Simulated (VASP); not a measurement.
# GaCu3 (P1) in VASP: a series of runs

GaCu3 is run at these levels: PBEsol; tasks: single point.

Everything below comes from runs of VASP 6.6.1. Logs are shortened: lines on timing, memory, paths and dates and some standing lists are left out, and cuts for length are marked.

### 1 The cell of the first run

The typed cell holds 4 atoms: a = 3.636 Å, b = 3.684 Å, c = 3.617 Å, α = 89.73°, β = 89.78°, γ = 88.97°.

### 2 Single point, PBEsol

INCAR reads:

```
PREC = Accurate ; ENCUT = 600
EDIFF = 1E-6 ; ISMEAR = 0
SIGMA = 0.1 ; LREAL = F
LASPH = T ; NELM = 120
ALGO = Normal ; ISIF = 2
LWAVE = F ; LCHARG = F
GGA = PS ; NBANDS = 31
GGA_COMPAT = F
```

KPOINTS reads:

```
Automatic mesh
0
Gamma
  6 6 6
```

POSCAR reads:

```
GaCu3
1.0
    3.6362651161      0.0329963284      0.0070652234
    0.0329963284      3.6839876537      0.0084799410
    0.0070652234      0.0084799410      3.6170912864
Ga Cu
1 3
Direct
   -0.0123846424     -0.0010299657     -0.0028663999
    0.4918221219     -0.0008945843      0.4816485836
    0.4851765392      0.5012535720      0.0089494189
   -0.0020239418      0.4803277022      0.5004277001
```

Potentials or basis: VASP PAW PBE potentials, release 64 (Ga_d, Cu).

Started as:

```bash
$ cat potpaw_PBE.64/Ga_d/POTCAR potpaw_PBE.64/Cu/POTCAR > POTCAR
$ mpirun -np 1 vasp_std > vasp.out
```

OUTCAR:

```text
PREC = Accurate
   ENCUT = 600
   EDIFF = 1E-6
   ISMEAR = 0
   LREAL = F
   LASPH = T
   NELM = 120
   ISIF = 2
   GGA = PS

 ion  position               nearest neighbor table
   1  0.988  0.999  0.997-   2 2.51   4 2.52   2 2.54   4 2.55   3 2.55   3 2.58   2 2.60   2 2.61
                             3 2.61   3 2.61   4 2.63   4 2.63
   2  0.492  0.999  0.482-   4 2.50   1 2.51   3 2.51   3 2.51   1 2.54   4 2.58   1 2.60   1 2.61
                             4 2.63   3 2.64   4 2.65   3 2.66
   3  0.485  0.501  0.009-   4 2.51   2 2.51   2 2.51   1 2.55   4 2.56   1 2.58   4 2.58   1 2.61
                             1 2.61   4 2.61   2 2.64   2 2.66
   4  0.998  0.480  0.500-   2 2.50   3 2.51   1 2.52   1 2.55   3 2.56   2 2.58   3 2.58   3 2.61
                             1 2.63   2 2.63   1 2.63   2 2.65

  LATTYP: Found a triclinic cell.
 ALAT       =     3.6841451790
 B/A-ratio  =     0.9870462504
 C/A-ratio  =     0.9818039059
 COS(alpha) =     0.0039173645
 COS(beta)  =     0.0046635203
 COS(gamma) =     0.0180338491

  Lattice vectors:

 A1 = (  -0.0329963284,  -3.6839876537,  -0.0084799410)
 A2 = (  -3.6362651161,  -0.0329963284,  -0.0070652234)
 A3 = (  -0.0070652234,  -0.0084799410,  -3.6170912864)

Analysis of symmetry for initial positions (statically):
=====================================================================
 Subroutine PRICEL returns:
 Original cell was already a primitive cell.

 Routine SETGRP: Setting up the symmetry group for a
 triclinic supercell.

 Subroutine GETGRP returns: Found  1 space group operations
 (whereof  1 operations were pure point group operations)
 out of a pool of  2 trial point group operations.

The static configuration has the point symmetry C_1 .

Analysis of symmetry for dynamics (positions and initial velocities):
=====================================================================
 Subroutine PRICEL returns:
 Original cell was already a primitive cell.

 Routine SETGRP: Setting up the symmetry group for a
 triclinic supercell.

 Subroutine GETGRP returns: Found  1 space group operations
 (whereof  1 operations were pure point group operations)
 out of a pool of  2 trial point group operations.

The dynamic configuration has the point symmetry C_1 .

 Subroutine INISYM returns: Found  1 space group operations
 (whereof  1 operations are pure point group operations),
 and found     1 'primitive' translations

----------------------------------------------------------------------------------------

                                     Primitive cell

  volume of cell :      48.4500

  direct lattice vectors                    reciprocal lattice vectors
     3.636265116  0.032996328  0.007065223     0.275030825 -0.002462142 -0.000531442
     0.032996328  3.683987654  0.008479941    -0.002462142  0.271468499 -0.000631624
     0.007065223  0.008479941  3.617091286    -0.000531442 -0.000631624  0.276467756

  length of vectors
     3.636421685  3.684145179  3.617108127     0.275042359  0.271480399  0.276468988

  position of ions in fractional coordinates (direct lattice)
     0.987615358  0.998970034  0.997133600
     0.491822122  0.999105416  0.481648584
     0.485176539  0.501253572  0.008949419
     0.997976058  0.480327702  0.500427700

  ion indices of the primitive-cell ions
   primitive index   ion index
                 1           1
                 2           2
                 3           3
                 4           4

----------------------------------------------------------------------------------------

 KPOINTS: Automatic mesh

Automatic generation of k-mesh.
 Grid dimensions read from file:
 generate k-points for:    6    6    6

 Generating k-lattice:

  Cartesian coordinates                     Fractional coordinates (reciprocal lattice)
     0.045838471 -0.000410357 -0.000088574     0.166666667  0.000000000  0.000000000
    -0.000410357  0.045244750 -0.000105271    -0.000000000  0.166666667 -0.000000000
    -0.000088574 -0.000105271  0.046077959    -0.000000000 -0.000000000  0.166666667

  Length of vectors
     0.045840393  0.045246733  0.046078165

  Shift w.r.t. Gamma in fractional coordinates (k-lattice)
     0.000000000  0.000000000  0.000000000

 Subroutine IBZKPT returns following result:
 ===========================================

 Found    112 irreducible k-points:

 Following reciprocal coordinates:
            Coordinates               Weight
  0.000000  0.000000  0.000000      1.000000
  0.166667 -0.000000  0.000000      2.000000
  0.333333 -0.000000  0.000000      2.000000
  0.500000 -0.000000  0.000000      1.000000
 -0.000000  0.166667  0.000000      2.000000
  0.166667  0.166667  0.000000      2.000000
[... 16 lines left out ...]
  0.333333 -0.000000  0.166667      2.000000
  0.500000 -0.000000  0.166667      2.000000
 [... further k-points ...]
   k-points           NKPTS =    112   k-points in BZ     NKDIM =    112   number of bands    NBANDS=     31
   number of dos      NEDOS =    301   number of ions     NIONS =      4
   total plane-waves  NPLWV =  27000
   dimension x,y,z NGX =    30 NGY =   30 NGZ =   30
   dimension x,y,z NGXF=    60 NGYF=   60 NGZF=   60
   ions per type =               1   3
   NGX,Y,Z   is equivalent  to a cutoff of  13.72, 13.54, 13.79 a.u.
   NGXF,Y,Z  is equivalent  to a cutoff of  27.43, 27.07, 27.58 a.u.
 SYSTEM =  unknown system
   PREC   = accura    normal or accurate (medium, high low for compatibility)
   ISTART =      0    job   : 0-new  1-cont  2-samecut
   ICHARG =      2    charge: 1-file 2-atom 10-const
   ISPIN  =      1    spin polarized calculation?
   LNONCOLLINEAR =      F non collinear calculations
   LSORBIT =      F    spin-orbit coupling
   LASPH  =      T    aspherical Exc in radial PAW
   ENCUT  =  600.0 eV  44.10 Ry    6.64 a.u.   7.26  7.36  7.22*2*pi/ulx,y,z
   NELM   =    120;   NELMIN=  2; NELMDL= -5     # of ELM steps
   EDIFF  = 0.1E-05   stopping-criterion for ELM
   LREAL  =      F    real-space projection
[... 7 lines left out ...]
   TEBEG  =    0.0;   TEEND  =   0.0 temperature during run
   PSTRESS=    0.0 pullay stress
   NELECT =      46.0000    total number of electrons
   NUPDOWN=      -1.0000    fix difference up-down
   EMIN   =  10.00;   EMAX   =-10.00  energy-range for DOS
   EFERMI =   0.00;   METHOD = LEGACY
   ISMEAR =     0;   SIGMA  =   0.10  broadening in eV -4-tet -1-fermi 0-gaus
   EFERMI_NEDOS =   21; number of points for ismear=-14 and -15
   IALGO  =     38    algorithm
   IMIX   =      4    mixing-type and parameters
     AMIX     =   0.40;   BMIX     =  1.00
     AMIX_MAG =   1.60;   BMIX_MAG =  1.00
  volume/ion in A,a.u.               =      12.11        81.74
  Fermi-wavevector in a.u.,A,eV,Ry     =   1.609025  3.040616 35.224961  2.588962
  Thomas-Fermi vector in A             =   2.704801
   LORBIT       =      0    0 simple, 1 ext, 2 COOP (PROOUT), +10 PAW based schemes
   GGA     = PS    functional components
   LHFCALC =     F    Hartree Fock is set to
   AEXX    =    0.0000 exact exchange contribution
   IVDW    =     0    specifies the selected vdW correction
   LEPSILON=     F    determine dielectric tensor
   LRPA    =     F    only Hartree local field effects (RPA)
 non-spin polarized calculation
 Gauss-broadening in eV      SIGMA  =   0.10
  energy-cutoff  :      600.00
  volume of cell :       48.45
 maximum number of plane-waves:      1640
 NGX is ok and might be reduce to    30
   NGX = 15   NGY = 15   NGZ = 15

 number of electron      46.0000005 magnetization

 Free energy of the ion-electron system (eV)
  ---------------------------------------------------
  ext. energy  EPLUGINS =         0.00000000
  ---------------------------------------------------
  free energy    TOTEN  =       -16.69453927 eV

  energy without entropy =      -16.69128831  energy(sigma->0) =      -16.69291379

 E-fermi :   8.1946     XC(G=0): -12.9840

 val. band max:        8.1918073886   @ k =  -0.1667   0.3333   0.0000
 cond. band min:       8.2272786914   @ k =  -0.0000   0.1667   0.3333
 fundamental gap:      0.0354713028
 Fermi energy:         8.1946317252

 k-point     1 :       0.0000    0.0000    0.0000
  band No.  band energies     occupation
      1      -6.8907      2.00000
      2      -6.8862      2.00000
      3      -6.8407      2.00000
      4      -6.8355      2.00000
      5      -6.8339      2.00000
      6      -3.0903      2.00000
[... 23 lines left out ...]
     30      18.5536      0.00000
     31      19.7895      0.00000

 k-point     2 :       0.1667   -0.0000    0.0000
  band No.  band energies     occupation
      1      -6.8839      2.00000
      2      -6.8703      2.00000
      3      -6.8411      2.00000
      4      -6.8351      2.00000
      5      -6.8341      2.00000
      6      -2.7713      2.00000
[... 23 lines left out ...]
     30      17.4479      0.00000
     31      18.7222      0.00000

 k-point     3 :       0.3333   -0.0000    0.0000
  band No.  band energies     occupation
      1      -6.8750      2.00000
      2      -6.8421      2.00000
      3      -6.8382      2.00000
      4      -6.8341      2.00000
      5      -6.8313      2.00000
      6      -1.8477      2.00000
[... 23 lines left out ...]
     30      16.8012      0.00000
     31      19.5553      0.00000

 k-point     4 :       0.5000   -0.0000    0.0000
  band No.  band energies     occupation
      1      -6.8707      2.00000
      2      -6.8426      2.00000
      3      -6.8388      2.00000
      4      -6.8302      2.00000
      5      -6.8167      2.00000
      6      -0.8309      2.00000
[... 23 lines left out ...]
     30      15.8537      0.00000
     31      22.2462      0.00000

 k-point     5 :      -0.0000    0.1667    0.0000
  band No.  band energies     occupation
      1      -6.8866      2.00000
      2      -6.8696      2.00000
      3      -6.8396      2.00000
      4      -6.8356      2.00000
      5      -6.8343      2.00000
      6      -2.7803      2.00000
[... 23 lines left out ...]
     30      17.4338      0.00000
     31      18.6722      0.00000
[... 542 lines left out ...]
     30      17.3883      0.00000
     31      18.7258      0.00000

 k-point    22 :       0.1667   -0.0000    0.1667
  band No.  band energies     occupation
      1      -6.8722      2.00000
      2      -6.8603      2.00000
      3      -6.8443      2.00000
      4      -6.8358      2.00000
      5      -6.8337      2.00000
      6      -2.4558      2.00000
[... 23 lines left out ...]
     30      17.9220      0.00000
     31      18.1998      0.00000

 k-point    23 :       0.3333   -0.0000    0.1667
  band No.  band energies     occupation
      1      -6.8641      2.00000
      2      -6.8504      2.00000
      3      -6.8370      2.00000
      4      -6.8335      2.00000
      5      -6.8252      2.00000
      6      -1.5529      2.00000
[... 23 lines left out ...]
     30      18.7983      0.00000
     31      19.1471      0.00000

 k-point    24 :       0.5000   -0.0000    0.1667
  band No.  band energies     occupation
      1      -6.8584      2.00000
      2      -6.8553      2.00000
      3      -6.8381      2.00000
      4      -6.8323      2.00000
      5      -6.8079      2.00000
      6      -0.5773      2.00000
[... 23 lines left out ...]
     30      18.5098      0.00000
     31      19.8401      0.00000

 [... further k-points ...]

------------------------ aborting loop because EDIFF is reached ----------------------------------------

  FORCE on cell =-STRESS in cart. coord.  units (eV):
  Direction    XX          YY          ZZ          XY          YZ          ZX
  --------------------------------------------------------------------------------------
  -------------------------------------------------------------------------------------
  Total        0.0598909     -0.1621856      0.1917653     -0.4866743     -0.1204446     -0.1788703
  in kB        1.9805126     -5.3632625      6.3414213    -16.0936686     -3.9829429     -5.9150027
  external PRESSURE =       0.9862238 kB  Pullay stress =       0.0000000 kB

 VOLUME and BASIS-vectors are now :
 -----------------------------------------------------------------------------
  energy-cutoff  :      600.00
  volume of cell :       48.45
      direct lattice vectors                 reciprocal lattice vectors
     3.636265116  0.032996328  0.007065223     0.275030825 -0.002462142 -0.000531442
     0.032996328  3.683987654  0.008479941    -0.002462142  0.271468499 -0.000631624
     0.007065223  0.008479941  3.617091286    -0.000531442 -0.000631624  0.276467756

 POSITION                                       TOTAL-FORCE (eV/Angst)
 -----------------------------------------------------------------------------------
      3.63124      3.72124      3.62217         0.024438     -0.199519     -0.158074
      1.82477      3.70100      1.75411         0.045531     -0.204441      0.477793
      1.78083      1.86270      0.04005         0.177446     -0.008812     -0.408130
      3.64829      1.80669      1.82122        -0.247416      0.412772      0.088411
 -----------------------------------------------------------------------------------
    total drift:                               -0.000159     -0.000012     -0.000381

  FREE ENERGIE OF THE ION-ELECTRON SYSTEM (eV)
  ---------------------------------------------------
  free  energy   TOTEN  =       -16.6945392747 eV

  energy  without entropy=      -16.6912883086  energy(sigma->0) =      -16.69291379
```

Run time: 2.5 min. Hardware: 1 thread of Intel Xeon (Emerald Rapids), shared host; peak memory 0.3 GiB.

Results:

```yaml
Free_energy: -16.6945 eV
Pressure: 0.1 GPa
Largest_force: 0.522 eV/Å
Band_gap_on_the_k_mesh: zero (bands 23 and 24 overlap by 5.11 eV)
```

Forces in eV/Å, atoms in the order of the input:
```
Ga   0.024 -0.200 -0.158
Cu   0.046 -0.204  0.478
Cu   0.177 -0.009 -0.408
Cu  -0.247  0.413  0.088
```

Stress tensor (GPa, compression positive):
```
 0.20 -1.61 -0.59
-1.61 -0.54 -0.40
-0.59 -0.40  0.63
```

Caveat: the PAW data sets were made with another functional, which shifts forces and pressure a little.

### 3 Single point, PBEsol

INCAR reads:

```
SYSTEM = GaCu3
  PREC = Accurate
  ENCUT = 600
  EDIFF = 1E-6
  ISMEAR = 0
  SIGMA = 0.1
  LREAL = .FALSE.
  LASPH = .TRUE.
  NELM = 120
  ALGO = Normal
  ISIF = 2
  LWAVE = .FALSE.
  LCHARG = .TRUE.
  GGA = PS
  LELF = .TRUE.
  LVHAR = .TRUE.
  NBANDS = 31
  GGA_COMPAT = .FALSE.
```

KPOINTS reads:

```
Automatic mesh
0
G
  4 4 4
  0 0 0
```

POSCAR is that of step 2.

Potentials or basis: VASP PAW PBE potentials, release 64 (Ga_d, Cu).

Started as:

```bash
$ cat potpaw_PBE.64/Ga_d/POTCAR potpaw_PBE.64/Cu/POTCAR > POTCAR
$ mpirun -np 1 vasp_std > vasp.out
```

OUTCAR:

```text
SYSTEM = GaCu3
   PREC = Accurate
   ENCUT = 600
   EDIFF = 1E-6
   ISMEAR = 0
   LREAL = .FALSE.
   LASPH = .TRUE.
   NELM = 120
   ISIF = 2
   GGA = PS

 ion  position               nearest neighbor table
   1  0.988  0.999  0.997-   2 2.51   4 2.52   2 2.54   4 2.55   3 2.55   3 2.58   2 2.60   2 2.61
                             3 2.61   3 2.61   4 2.63   4 2.63
   2  0.492  0.999  0.482-   4 2.50   1 2.51   3 2.51   3 2.51   1 2.54   4 2.58   1 2.60   1 2.61
                             4 2.63   3 2.64   4 2.65   3 2.66
   3  0.485  0.501  0.009-   4 2.51   2 2.51   2 2.51   1 2.55   4 2.56   1 2.58   4 2.58   1 2.61
                             1 2.61   4 2.61   2 2.64   2 2.66
   4  0.998  0.480  0.500-   2 2.50   3 2.51   1 2.52   1 2.55   3 2.56   2 2.58   3 2.58   3 2.61
                             1 2.63   2 2.63   1 2.63   2 2.65

  LATTYP: Found a triclinic cell.
 ALAT       =     3.6841451790
 B/A-ratio  =     0.9870462504
 C/A-ratio  =     0.9818039059
 COS(alpha) =     0.0039173645
 COS(beta)  =     0.0046635203
 COS(gamma) =     0.0180338491

  Lattice vectors:

 A1 = (  -0.0329963284,  -3.6839876537,  -0.0084799410)
 A2 = (  -3.6362651161,  -0.0329963284,  -0.0070652234)
 A3 = (  -0.0070652234,  -0.0084799410,  -3.6170912864)

[... 182 lines left out ...]
 cond. band min:       8.2751476103   @ k =   0.5000   0.2500   0.0000
 fundamental gap:      0.0450349122
 Fermi energy:         8.2678680757

 k-point     1 :       0.0000    0.0000    0.0000
  band No.  band energies     occupation
      1      -6.7826      2.00000
      2      -6.7791      2.00000
      3      -6.7329      2.00000
      4      -6.7293      2.00000
      5      -6.7274      2.00000
      6      -3.0672      2.00000
[... 805 lines left out ...]
     30      18.6387      0.00000
     31      18.8488      0.00000

 [... further k-points ...]

------------------------ aborting loop because EDIFF is reached ----------------------------------------

  FORCE on cell =-STRESS in cart. coord.  units (eV):
  Direction    XX          YY          ZZ          XY          YZ          ZX
  --------------------------------------------------------------------------------------
  -------------------------------------------------------------------------------------
  Total        0.0496033     -0.2322495     -0.0045874     -0.2599044     -0.0866470     -0.1482533
  in kB        1.6403146     -7.6801808     -0.1517008     -8.5946908     -2.8653013     -4.9025372
  external PRESSURE =      -2.0638557 kB  Pullay stress =       0.0000000 kB

 VOLUME and BASIS-vectors are now :
 -----------------------------------------------------------------------------
  energy-cutoff  :      600.00
  volume of cell :       48.45
      direct lattice vectors                 reciprocal lattice vectors
     3.636265116  0.032996328  0.007065223     0.275030825 -0.002462142 -0.000531442
     0.032996328  3.683987654  0.008479941    -0.002462142  0.271468499 -0.000631624
     0.007065223  0.008479941  3.617091286    -0.000531442 -0.000631624  0.276467756

 POSITION                                       TOTAL-FORCE (eV/Angst)
 -----------------------------------------------------------------------------------
      3.63124      3.72124      3.62217         0.032728     -0.197159     -0.148466
      1.82477      3.70100      1.75411         0.044267     -0.195334      0.460178
      1.78083      1.86270      0.04005         0.169740     -0.004676     -0.400839
      3.64829      1.80669      1.82122        -0.246735      0.397168      0.089127
 -----------------------------------------------------------------------------------
    total drift:                               -0.000154     -0.000010     -0.000442

  FREE ENERGIE OF THE ION-ELECTRON SYSTEM (eV)
  ---------------------------------------------------
  free  energy   TOTEN  =       -16.6772285891 eV

  energy  without entropy=      -16.6678911713  energy(sigma->0) =      -16.67255988
```

OSZICAR:

```text
N       E                     dE             d eps       ncg     rms          rms(c)
DAV:   1     0.344589106973E+03    0.34459E+03   -0.22799E+04  2488   0.309E+03
DAV:   2     0.176750476201E+02   -0.32691E+03   -0.31283E+03  2232   0.470E+02
DAV:   3    -0.196997923500E+02   -0.37375E+02   -0.35533E+02  2470   0.181E+02
DAV:   4    -0.206156849563E+02   -0.91589E+00   -0.91406E+00  2699   0.358E+01
DAV:   5    -0.206359896014E+02   -0.20305E-01   -0.20301E-01  3186   0.485E+00    0.162E+01
DAV:   6    -0.191915354993E+02    0.14445E+01   -0.38742E+01  2680   0.129E+02    0.101E+01
DAV:   7    -0.167106693636E+02    0.24809E+01   -0.90735E+00  2604   0.645E+01    0.849E-01
DAV:   8    -0.167034921724E+02    0.71772E-02   -0.38767E-01  3507   0.878E+00    0.122E+00
DAV:   9    -0.166778904004E+02    0.25602E-01   -0.70904E-02  2894   0.572E+00    0.205E-01
DAV:  10    -0.166774761358E+02    0.41426E-03   -0.70249E-03  3561   0.212E+00    0.840E-02
DAV:  11    -0.166772232696E+02    0.25287E-03   -0.65412E-04  3576   0.758E-01    0.162E-02
DAV:  12    -0.166772280643E+02   -0.47947E-05   -0.78916E-05  3665   0.179E-01    0.981E-03
DAV:  13    -0.166772285891E+02   -0.52484E-06   -0.75877E-06  2545   0.104E-01
   1 F= -.16677229E+02 E0= -.16672560E+02  d E =-.933742E-02
```

Wall time 84 s (1 thread of Intel Xeon (Emerald Rapids), shared host); peak memory 0.2 GiB.

What came out:

* Free energy: -16.6772 eV
* Pressure: -0.2 GPa
* Largest force: 0.502 eV/Å
* Band gap on the k mesh: zero (bands 23 and 24 overlap by 4.96 eV)

Forces in eV/Å, atoms in the order of the input:
```
Ga   0.033 -0.197 -0.148
Cu   0.044 -0.195  0.460
Cu   0.170 -0.005 -0.401
Cu  -0.247  0.397  0.089
```

Caveat: the k points lie up to 0.43 Å⁻¹ apart, too coarse for converged energies and pressures of a metal; the PAW data sets were made with another functional, which shifts forces and pressure a little.

The gap in the log of VASP goes by the Fermi energy; the results here count the filled bands.